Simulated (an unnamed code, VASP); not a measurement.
# Cross-check of Ge (Germanium) between VASP and the unnamed code, part 2 of 5

One calculation is typed for both programs; each brings its own data sets. How far apart do they land? Of the first pair: The structure shown is the end of the unnamed-code relaxation below.

VASP 6.6.1 and the unnamed code.

So far: The structure; the unnamed code: relaxation, LDA.

### 3. VASP: single point, LDA, cell relaxed in part, pair 1

Level of this step: LDA; plane waves and PAW (Ge_d) (VASP).

The same cell, functional (in two slightly different forms), mesh and smearing now go to VASP, with its own data sets.

Lines of VASP's logs that name or quote its potential files are left out.

INCAR

```
SYSTEM = Ge
PREC = Accurate
ENCUT = 500
EDIFF = 1E-06
NELM = 120
ISMEAR = 0
SIGMA = 0.015
LREAL = .FALSE.
ALGO = Normal
GGA = PW92
NBANDS = 20
LORBIT = 11
LWAVE = .FALSE.
LCHARG = .FALSE.
ISIF = 2
ISYM = 2
LASPH = .TRUE.
GGA_COMPAT = .FALSE.
EFERMI = MIDGAP
KPAR = 2
```

POSCAR

```
Ge
1.0
    0.0000000000      2.8031623880      2.8388500990
    2.8031623880      0.0000000000      2.8388500990
    2.8031623880      2.8031623880      0.0000000000
Ge
2
Direct
    0.4999693670      0.4999693670      0.4999803544
    0.7500306330      0.7500306330      0.7500196456
```

KPOINTS

```
Points of the shifted mesh
1728
Reciprocal
 0.0416666667  0.0416666667  0.0416666667 1
 0.0416666667  0.0416666667  0.1250000000 1
 0.0416666667  0.0416666667  0.2083333333 1
 0.0416666667  0.0416666667  0.2916666667 1
 0.0416666667  0.0416666667  0.3750000000 1
 0.0416666667  0.0416666667  0.4583333333 1
 0.0416666667  0.0416666667  0.5416666667 1
 0.0416666667  0.0416666667  0.6250000000 1
 0.0416666667  0.0416666667  0.7083333333 1
 0.0416666667  0.0416666667  0.7916666667 1
 0.0416666667  0.0416666667  0.8750000000 1
 0.0416666667  0.0416666667  0.9583333333 1
 0.0416666667  0.1250000000  0.0416666667 1
 0.0416666667  0.1250000000  0.1250000000 1
 0.0416666667  0.1250000000  0.2083333333 1
 0.0416666667  0.1250000000  0.2916666667 1
 0.0416666667  0.1250000000  0.3750000000 1
 0.0416666667  0.1250000000  0.4583333333 1
 0.0416666667  0.1250000000  0.5416666667 1
 0.0416666667  0.1250000000  0.6250000000 1
 0.0416666667  0.1250000000  0.7083333333 1
 0.0416666667  0.1250000000  0.7916666667 1
 0.0416666667  0.1250000000  0.8750000000 1
 0.0416666667  0.1250000000  0.9583333333 1
 0.0416666667  0.2083333333  0.0416666667 1
 0.0416666667  0.2083333333  0.1250000000 1
 0.0416666667  0.2083333333  0.2083333333 1
 0.0416666667  0.2083333333  0.2916666667 1
 0.0416666667  0.2083333333  0.3750000000 1
 0.0416666667  0.2083333333  0.4583333333 1
 0.0416666667  0.2083333333  0.5416666667 1
 0.0416666667  0.2083333333  0.6250000000 1
 0.0416666667  0.2083333333  0.7083333333 1
 0.0416666667  0.2083333333  0.7916666667 1
 0.0416666667  0.2083333333  0.8750000000 1
 0.0416666667  0.2083333333  0.9583333333 1
 0.0416666667  0.2916666667  0.0416666667 1
 0.0416666667  0.2916666667  0.1250000000 1
 0.0416666667  0.2916666667  0.2083333333 1
 0.0416666667  0.2916666667  0.2916666667 1
 0.0416666667  0.2916666667  0.3750000000 1
 0.0416666667  0.2916666667  0.4583333333 1
 0.0416666667  0.2916666667  0.5416666667 1
 0.0416666667  0.2916666667  0.6250000000 1
 0.0416666667  0.2916666667  0.7083333333 1
 0.0416666667  0.2916666667  0.7916666667 1
 0.0416666667  0.2916666667  0.8750000000 1
 0.0416666667  0.2916666667  0.9583333333 1
 0.0416666667  0.3750000000  0.0416666667 1
 0.0416666667  0.3750000000  0.1250000000 1
 0.0416666667  0.3750000000  0.2083333333 1
 0.0416666667  0.3750000000  0.2916666667 1
 0.0416666667  0.3750000000  0.3750000000 1
 0.0416666667  0.3750000000  0.4583333333 1
 0.0416666667  0.3750000000  0.5416666667 1
 0.0416666667  0.3750000000  0.6250000000 1
 0.0416666667  0.3750000000  0.7083333333 1
 0.0416666667  0.3750000000  0.7916666667 1
 0.0416666667  0.3750000000  0.8750000000 1
 0.0416666667  0.3750000000  0.9583333333 1
 0.0416666667  0.4583333333  0.0416666667 1
 0.0416666667  0.4583333333  0.1250000000 1
 0.0416666667  0.4583333333  0.2083333333 1
 0.0416666667  0.4583333333  0.2916666667 1
 0.0416666667  0.4583333333  0.3750000000 1
 0.0416666667  0.4583333333  0.4583333333 1
 0.0416666667  0.4583333333  0.5416666667 1
 0.0416666667  0.4583333333  0.6250000000 1
 0.0416666667  0.4583333333  0.7083333333 1
 0.0416666667  0.4583333333  0.7916666667 1
 0.0416666667  0.4583333333  0.8750000000 1
 0.0416666667  0.4583333333  0.9583333333 1
 0.0416666667  0.5416666667  0.0416666667 1
 0.0416666667  0.5416666667  0.1250000000 1
 0.0416666667  0.5416666667  0.2083333333 1
 0.0416666667  0.5416666667  0.2916666667 1
 0.0416666667  0.5416666667  0.3750000000 1
 0.0416666667  0.5416666667  0.4583333333 1
 0.0416666667  0.5416666667  0.5416666667 1
 0.0416666667  0.5416666667  0.6250000000 1
 0.0416666667  0.5416666667  0.7083333333 1
 0.0416666667  0.5416666667  0.7916666667 1
 0.0416666667  0.5416666667  0.8750000000 1
 0.0416666667  0.5416666667  0.9583333333 1
 0.0416666667  0.6250000000  0.0416666667 1
 0.0416666667  0.6250000000  0.1250000000 1
 0.0416666667  0.6250000000  0.2083333333 1
 0.0416666667  0.6250000000  0.2916666667 1
 0.0416666667  0.6250000000  0.3750000000 1
 0.0416666667  0.6250000000  0.4583333333 1
 0.0416666667  0.6250000000  0.5416666667 1
 0.0416666667  0.6250000000  0.6250000000 1
 0.0416666667  0.6250000000  0.7083333333 1
 0.0416666667  0.6250000000  0.7916666667 1
 0.0416666667  0.6250000000  0.8750000000 1
 0.0416666667  0.6250000000  0.9583333333 1
 0.0416666667  0.7083333333  0.0416666667 1
 0.0416666667  0.7083333333  0.1250000000 1
 0.0416666667  0.7083333333  0.2083333333 1
 0.0416666667  0.7083333333  0.2916666667 1
 0.0416666667  0.7083333333  0.3750000000 1
 0.0416666667  0.7083333333  0.4583333333 1
 0.0416666667  0.7083333333  0.5416666667 1
 0.0416666667  0.7083333333  0.6250000000 1
 0.0416666667  0.7083333333  0.7083333333 1
 0.0416666667  0.7083333333  0.7916666667 1
 0.0416666667  0.7083333333  0.8750000000 1
 0.0416666667  0.7083333333  0.9583333333 1
 0.0416666667  0.7916666667  0.0416666667 1
 0.0416666667  0.7916666667  0.1250000000 1
 0.0416666667  0.7916666667  0.2083333333 1
 0.0416666667  0.7916666667  0.2916666667 1
[... 1390 lines left out ...]
 0.8750000000  0.4583333333  0.1250000000 1
 0.8750000000  0.4583333333  0.2083333333 1
 0.8750000000  0.4583333333  0.2916666667 1
 0.8750000000  0.4583333333  0.3750000000 1
 0.8750000000  0.4583333333  0.4583333333 1
 0.8750000000  0.4583333333  0.5416666667 1
 0.8750000000  0.4583333333  0.6250000000 1
 0.8750000000  0.4583333333  0.7083333333 1
 0.8750000000  0.4583333333  0.7916666667 1
 0.8750000000  0.4583333333  0.8750000000 1
 0.8750000000  0.4583333333  0.9583333333 1
 0.8750000000  0.5416666667  0.0416666667 1
 0.8750000000  0.5416666667  0.1250000000 1
 0.8750000000  0.5416666667  0.2083333333 1
 0.8750000000  0.5416666667  0.2916666667 1
 0.8750000000  0.5416666667  0.3750000000 1
 0.8750000000  0.5416666667  0.4583333333 1
 0.8750000000  0.5416666667  0.5416666667 1
 0.8750000000  0.5416666667  0.6250000000 1
 0.8750000000  0.5416666667  0.7083333333 1
 0.8750000000  0.5416666667  0.7916666667 1
 0.8750000000  0.5416666667  0.8750000000 1
 0.8750000000  0.5416666667  0.9583333333 1
 0.8750000000  0.6250000000  0.0416666667 1
 0.8750000000  0.6250000000  0.1250000000 1
 0.8750000000  0.6250000000  0.2083333333 1
 0.8750000000  0.6250000000  0.2916666667 1
 0.8750000000  0.6250000000  0.3750000000 1
 0.8750000000  0.6250000000  0.4583333333 1
 0.8750000000  0.6250000000  0.5416666667 1
 0.8750000000  0.6250000000  0.6250000000 1
 0.8750000000  0.6250000000  0.7083333333 1
 0.8750000000  0.6250000000  0.7916666667 1
 0.8750000000  0.6250000000  0.8750000000 1
 0.8750000000  0.6250000000  0.9583333333 1
 0.8750000000  0.7083333333  0.0416666667 1
 0.8750000000  0.7083333333  0.1250000000 1
 0.8750000000  0.7083333333  0.2083333333 1
 0.8750000000  0.7083333333  0.2916666667 1
 0.8750000000  0.7083333333  0.3750000000 1
 0.8750000000  0.7083333333  0.4583333333 1
 0.8750000000  0.7083333333  0.5416666667 1
 0.8750000000  0.7083333333  0.6250000000 1
 0.8750000000  0.7083333333  0.7083333333 1
 0.8750000000  0.7083333333  0.7916666667 1
 0.8750000000  0.7083333333  0.8750000000 1
 0.8750000000  0.7083333333  0.9583333333 1
 0.8750000000  0.7916666667  0.0416666667 1
 0.8750000000  0.7916666667  0.1250000000 1
 0.8750000000  0.7916666667  0.2083333333 1
 0.8750000000  0.7916666667  0.2916666667 1
 0.8750000000  0.7916666667  0.3750000000 1
 0.8750000000  0.7916666667  0.4583333333 1
 0.8750000000  0.7916666667  0.5416666667 1
 0.8750000000  0.7916666667  0.6250000000 1
 0.8750000000  0.7916666667  0.7083333333 1
 0.8750000000  0.7916666667  0.7916666667 1
 0.8750000000  0.7916666667  0.8750000000 1
 0.8750000000  0.7916666667  0.9583333333 1
 0.8750000000  0.8750000000  0.0416666667 1
 0.8750000000  0.8750000000  0.1250000000 1
 0.8750000000  0.8750000000  0.2083333333 1
 0.8750000000  0.8750000000  0.2916666667 1
 0.8750000000  0.8750000000  0.3750000000 1
 0.8750000000  0.8750000000  0.4583333333 1
 0.8750000000  0.8750000000  0.5416666667 1
 0.8750000000  0.8750000000  0.6250000000 1
 0.8750000000  0.8750000000  0.7083333333 1
 0.8750000000  0.8750000000  0.7916666667 1
 0.8750000000  0.8750000000  0.8750000000 1
 0.8750000000  0.8750000000  0.9583333333 1
 0.8750000000  0.9583333333  0.0416666667 1
 0.8750000000  0.9583333333  0.1250000000 1
 0.8750000000  0.9583333333  0.2083333333 1
 0.8750000000  0.9583333333  0.2916666667 1
 0.8750000000  0.9583333333  0.3750000000 1
 0.8750000000  0.9583333333  0.4583333333 1
 0.8750000000  0.9583333333  0.5416666667 1
 0.8750000000  0.9583333333  0.6250000000 1
 0.8750000000  0.9583333333  0.7083333333 1
 0.8750000000  0.9583333333  0.7916666667 1
 0.8750000000  0.9583333333  0.8750000000 1
 0.8750000000  0.9583333333  0.9583333333 1
 0.9583333333  0.0416666667  0.0416666667 1
 0.9583333333  0.0416666667  0.1250000000 1
 0.9583333333  0.0416666667  0.2083333333 1
 0.9583333333  0.0416666667  0.2916666667 1
 0.9583333333  0.0416666667  0.3750000000 1
 0.9583333333  0.0416666667  0.4583333333 1
 0.9583333333  0.0416666667  0.5416666667 1
 0.9583333333  0.0416666667  0.6250000000 1
 0.9583333333  0.0416666667  0.7083333333 1
 0.9583333333  0.0416666667  0.7916666667 1
 0.9583333333  0.0416666667  0.8750000000 1
 0.9583333333  0.0416666667  0.9583333333 1
 0.9583333333  0.1250000000  0.0416666667 1
 0.9583333333  0.1250000000  0.1250000000 1
 0.9583333333  0.1250000000  0.2083333333 1
 0.9583333333  0.1250000000  0.2916666667 1
 0.9583333333  0.1250000000  0.3750000000 1
 0.9583333333  0.1250000000  0.4583333333 1
 0.9583333333  0.1250000000  0.5416666667 1
 0.9583333333  0.1250000000  0.6250000000 1
 0.9583333333  0.1250000000  0.7083333333 1
 0.9583333333  0.1250000000  0.7916666667 1
 0.9583333333  0.1250000000  0.8750000000 1
 0.9583333333  0.1250000000  0.9583333333 1
 0.9583333333  0.2083333333  0.0416666667 1
 0.9583333333  0.2083333333  0.1250000000 1
 0.9583333333  0.2083333333  0.2083333333 1
 0.9583333333  0.2083333333  0.2916666667 1
 0.9583333333  0.2083333333  0.3750000000 1
 0.9583333333  0.2083333333  0.4583333333 1
 0.9583333333  0.2083333333  0.5416666667 1
 0.9583333333  0.2083333333  0.6250000000 1
 0.9583333333  0.2083333333  0.7083333333 1
 0.9583333333  0.2083333333  0.7916666667 1
 0.9583333333  0.2083333333  0.8750000000 1
 0.9583333333  0.2083333333  0.9583333333 1
 0.9583333333  0.2916666667  0.0416666667 1
 0.9583333333  0.2916666667  0.1250000000 1
 0.9583333333  0.2916666667  0.2083333333 1
 0.9583333333  0.2916666667  0.2916666667 1
 0.9583333333  0.2916666667  0.3750000000 1
 0.9583333333  0.2916666667  0.4583333333 1
 0.9583333333  0.2916666667  0.5416666667 1
 0.9583333333  0.2916666667  0.6250000000 1
 0.9583333333  0.2916666667  0.7083333333 1
 0.9583333333  0.2916666667  0.7916666667 1
 0.9583333333  0.2916666667  0.8750000000 1
 0.9583333333  0.2916666667  0.9583333333 1
 0.9583333333  0.3750000000  0.0416666667 1
 0.9583333333  0.3750000000  0.1250000000 1
 0.9583333333  0.3750000000  0.2083333333 1
 0.9583333333  0.3750000000  0.2916666667 1
 0.9583333333  0.3750000000  0.3750000000 1
 0.9583333333  0.3750000000  0.4583333333 1
 0.9583333333  0.3750000000  0.5416666667 1
 0.9583333333  0.3750000000  0.6250000000 1
 0.9583333333  0.3750000000  0.7083333333 1
 0.9583333333  0.3750000000  0.7916666667 1
 0.9583333333  0.3750000000  0.8750000000 1
 0.9583333333  0.3750000000  0.9583333333 1
 0.9583333333  0.4583333333  0.0416666667 1
 0.9583333333  0.4583333333  0.1250000000 1
 0.9583333333  0.4583333333  0.2083333333 1
 0.9583333333  0.4583333333  0.2916666667 1
 0.9583333333  0.4583333333  0.3750000000 1
 0.9583333333  0.4583333333  0.4583333333 1
 0.9583333333  0.4583333333  0.5416666667 1
 0.9583333333  0.4583333333  0.6250000000 1
 0.9583333333  0.4583333333  0.7083333333 1
 0.9583333333  0.4583333333  0.7916666667 1
 0.9583333333  0.4583333333  0.8750000000 1
 0.9583333333  0.4583333333  0.9583333333 1
 0.9583333333  0.5416666667  0.0416666667 1
 0.9583333333  0.5416666667  0.1250000000 1
 0.9583333333  0.5416666667  0.2083333333 1
 0.9583333333  0.5416666667  0.2916666667 1
 0.9583333333  0.5416666667  0.3750000000 1
 0.9583333333  0.5416666667  0.4583333333 1
 0.9583333333  0.5416666667  0.5416666667 1
 0.9583333333  0.5416666667  0.6250000000 1
 0.9583333333  0.5416666667  0.7083333333 1
 0.9583333333  0.5416666667  0.7916666667 1
 0.9583333333  0.5416666667  0.8750000000 1
 0.9583333333  0.5416666667  0.9583333333 1
 0.9583333333  0.6250000000  0.0416666667 1
 0.9583333333  0.6250000000  0.1250000000 1
 0.9583333333  0.6250000000  0.2083333333 1
 0.9583333333  0.6250000000  0.2916666667 1
 0.9583333333  0.6250000000  0.3750000000 1
 0.9583333333  0.6250000000  0.4583333333 1
 0.9583333333  0.6250000000  0.5416666667 1
 0.9583333333  0.6250000000  0.6250000000 1
 0.9583333333  0.6250000000  0.7083333333 1
 0.9583333333  0.6250000000  0.7916666667 1
 0.9583333333  0.6250000000  0.8750000000 1
 0.9583333333  0.6250000000  0.9583333333 1
 0.9583333333  0.7083333333  0.0416666667 1
 0.9583333333  0.7083333333  0.1250000000 1
 0.9583333333  0.7083333333  0.2083333333 1
 0.9583333333  0.7083333333  0.2916666667 1
 0.9583333333  0.7083333333  0.3750000000 1
 0.9583333333  0.7083333333  0.4583333333 1
 0.9583333333  0.7083333333  0.5416666667 1
 0.9583333333  0.7083333333  0.6250000000 1
 0.9583333333  0.7083333333  0.7083333333 1
 0.9583333333  0.7083333333  0.7916666667 1
 0.9583333333  0.7083333333  0.8750000000 1
 0.9583333333  0.7083333333  0.9583333333 1
 0.9583333333  0.7916666667  0.0416666667 1
 0.9583333333  0.7916666667  0.1250000000 1
 0.9583333333  0.7916666667  0.2083333333 1
 0.9583333333  0.7916666667  0.2916666667 1
 0.9583333333  0.7916666667  0.3750000000 1
 0.9583333333  0.7916666667  0.4583333333 1
 0.9583333333  0.7916666667  0.5416666667 1
 0.9583333333  0.7916666667  0.6250000000 1
 0.9583333333  0.7916666667  0.7083333333 1
 0.9583333333  0.7916666667  0.7916666667 1
 0.9583333333  0.7916666667  0.8750000000 1
 0.9583333333  0.7916666667  0.9583333333 1
 0.9583333333  0.8750000000  0.0416666667 1
 0.9583333333  0.8750000000  0.1250000000 1
 0.9583333333  0.8750000000  0.2083333333 1
 0.9583333333  0.8750000000  0.2916666667 1
 0.9583333333  0.8750000000  0.3750000000 1
 0.9583333333  0.8750000000  0.4583333333 1
 0.9583333333  0.8750000000  0.5416666667 1
 0.9583333333  0.8750000000  0.6250000000 1
 0.9583333333  0.8750000000  0.7083333333 1
 0.9583333333  0.8750000000  0.7916666667 1
 0.9583333333  0.8750000000  0.8750000000 1
 0.9583333333  0.8750000000  0.9583333333 1
 0.9583333333  0.9583333333  0.0416666667 1
 0.9583333333  0.9583333333  0.1250000000 1
 0.9583333333  0.9583333333  0.2083333333 1
 0.9583333333  0.9583333333  0.2916666667 1
 0.9583333333  0.9583333333  0.3750000000 1
 0.9583333333  0.9583333333  0.4583333333 1
 0.9583333333  0.9583333333  0.5416666667 1
 0.9583333333  0.9583333333  0.6250000000 1
 0.9583333333  0.9583333333  0.7083333333 1
 0.9583333333  0.9583333333  0.7916666667 1
 0.9583333333  0.9583333333  0.8750000000 1
 0.9583333333  0.9583333333  0.9583333333 1
```

PAW data sets: Ge_d (LDA family, release 64).

Started as:

```bash
> mpirun -np 2 vasp_std
```

Log:

```text
[banner, memory and clock lines left out]
running    2 mpi-ranks, on    1 nodes
 distrk:  each k-point on    1 cores,    2 groups
 distr:  one band on    1 cores,    1 groups

 POSCAR found type information on POSCAR Ge
 POSCAR found :  1 types and       2 ions
|                                                                             |
|               ----> ADVICE to this user running VASP <----                  |
|                                                                             |
|     You enforced a specific xc type in the INCAR file but a different       |
|     [... a line on the potential file left out ...]
|     I HOPE YOU KNOW WHAT YOU ARE DOING!                                     |
|                                                                             |

 LDA part: xc-table for (Slater(with rela. corr.)+PW92), standard interpolation
 POSCAR, INCAR and KPOINTS ok, starting setup
 FFT: planning ... GRIDC
 FFT: planning ... GRID_SOFT
 FFT: planning ... GRID
 WAVECAR not read
 entering main loop
       N       E                     dE             d eps       ncg     rms          rms(c)
DAV:   1     0.183394071034E+03    0.18339E+03   -0.14709E+04 74164   0.371E+03
DAV:   2     0.149448131347E+02   -0.16845E+03   -0.16393E+03 69296   0.585E+02
DAV:   3    -0.976685773747E+01   -0.24712E+02   -0.24533E+02 77884   0.144E+02
DAV:   4    -0.105533685427E+02   -0.78651E+00   -0.78596E+00 77996   0.301E+01
DAV:   5    -0.105661032568E+02   -0.12735E-01   -0.12734E-01 77168   0.416E+00    0.334E+00
DAV:   6    -0.104453078546E+02    0.12080E+00   -0.39180E-02 76572   0.167E+00    0.191E+00
DAV:   7    -0.103846654868E+02    0.60642E-01   -0.78605E-02 72504   0.208E+00    0.140E-01
DAV:   8    -0.103853565180E+02   -0.69103E-03   -0.55705E-03 78452   0.850E-01    0.456E-02
DAV:   9    -0.103853937690E+02   -0.37251E-04   -0.86534E-05 80664   0.982E-02    0.129E-02
DAV:  10    -0.103853903602E+02    0.34088E-05   -0.93505E-06 93796   0.455E-02    0.417E-03
DAV:  11    -0.103853902249E+02    0.13534E-06   -0.92492E-07 52752   0.805E-03
   1 F= -.10385390E+02 E0= -.10385390E+02  d E =-.314395E-13
```

(Part 2 of 5 ends here.)

[Lines on the potential files, build, host, timing and source positions are cut from VASP's logs without a mark.]

[Logs are printed without paths, hosts, clocks, repeated set-up lines and the standing remarks that a program may print on its own settings, such as how far it seeks lower states.]

[Hosts, paths, dates, database ids (printed as entryN), source tags and the programs' standing remarks are cut or masked in the printed files.]

[VASP runs that did not converge can be left out without a line of their own.]
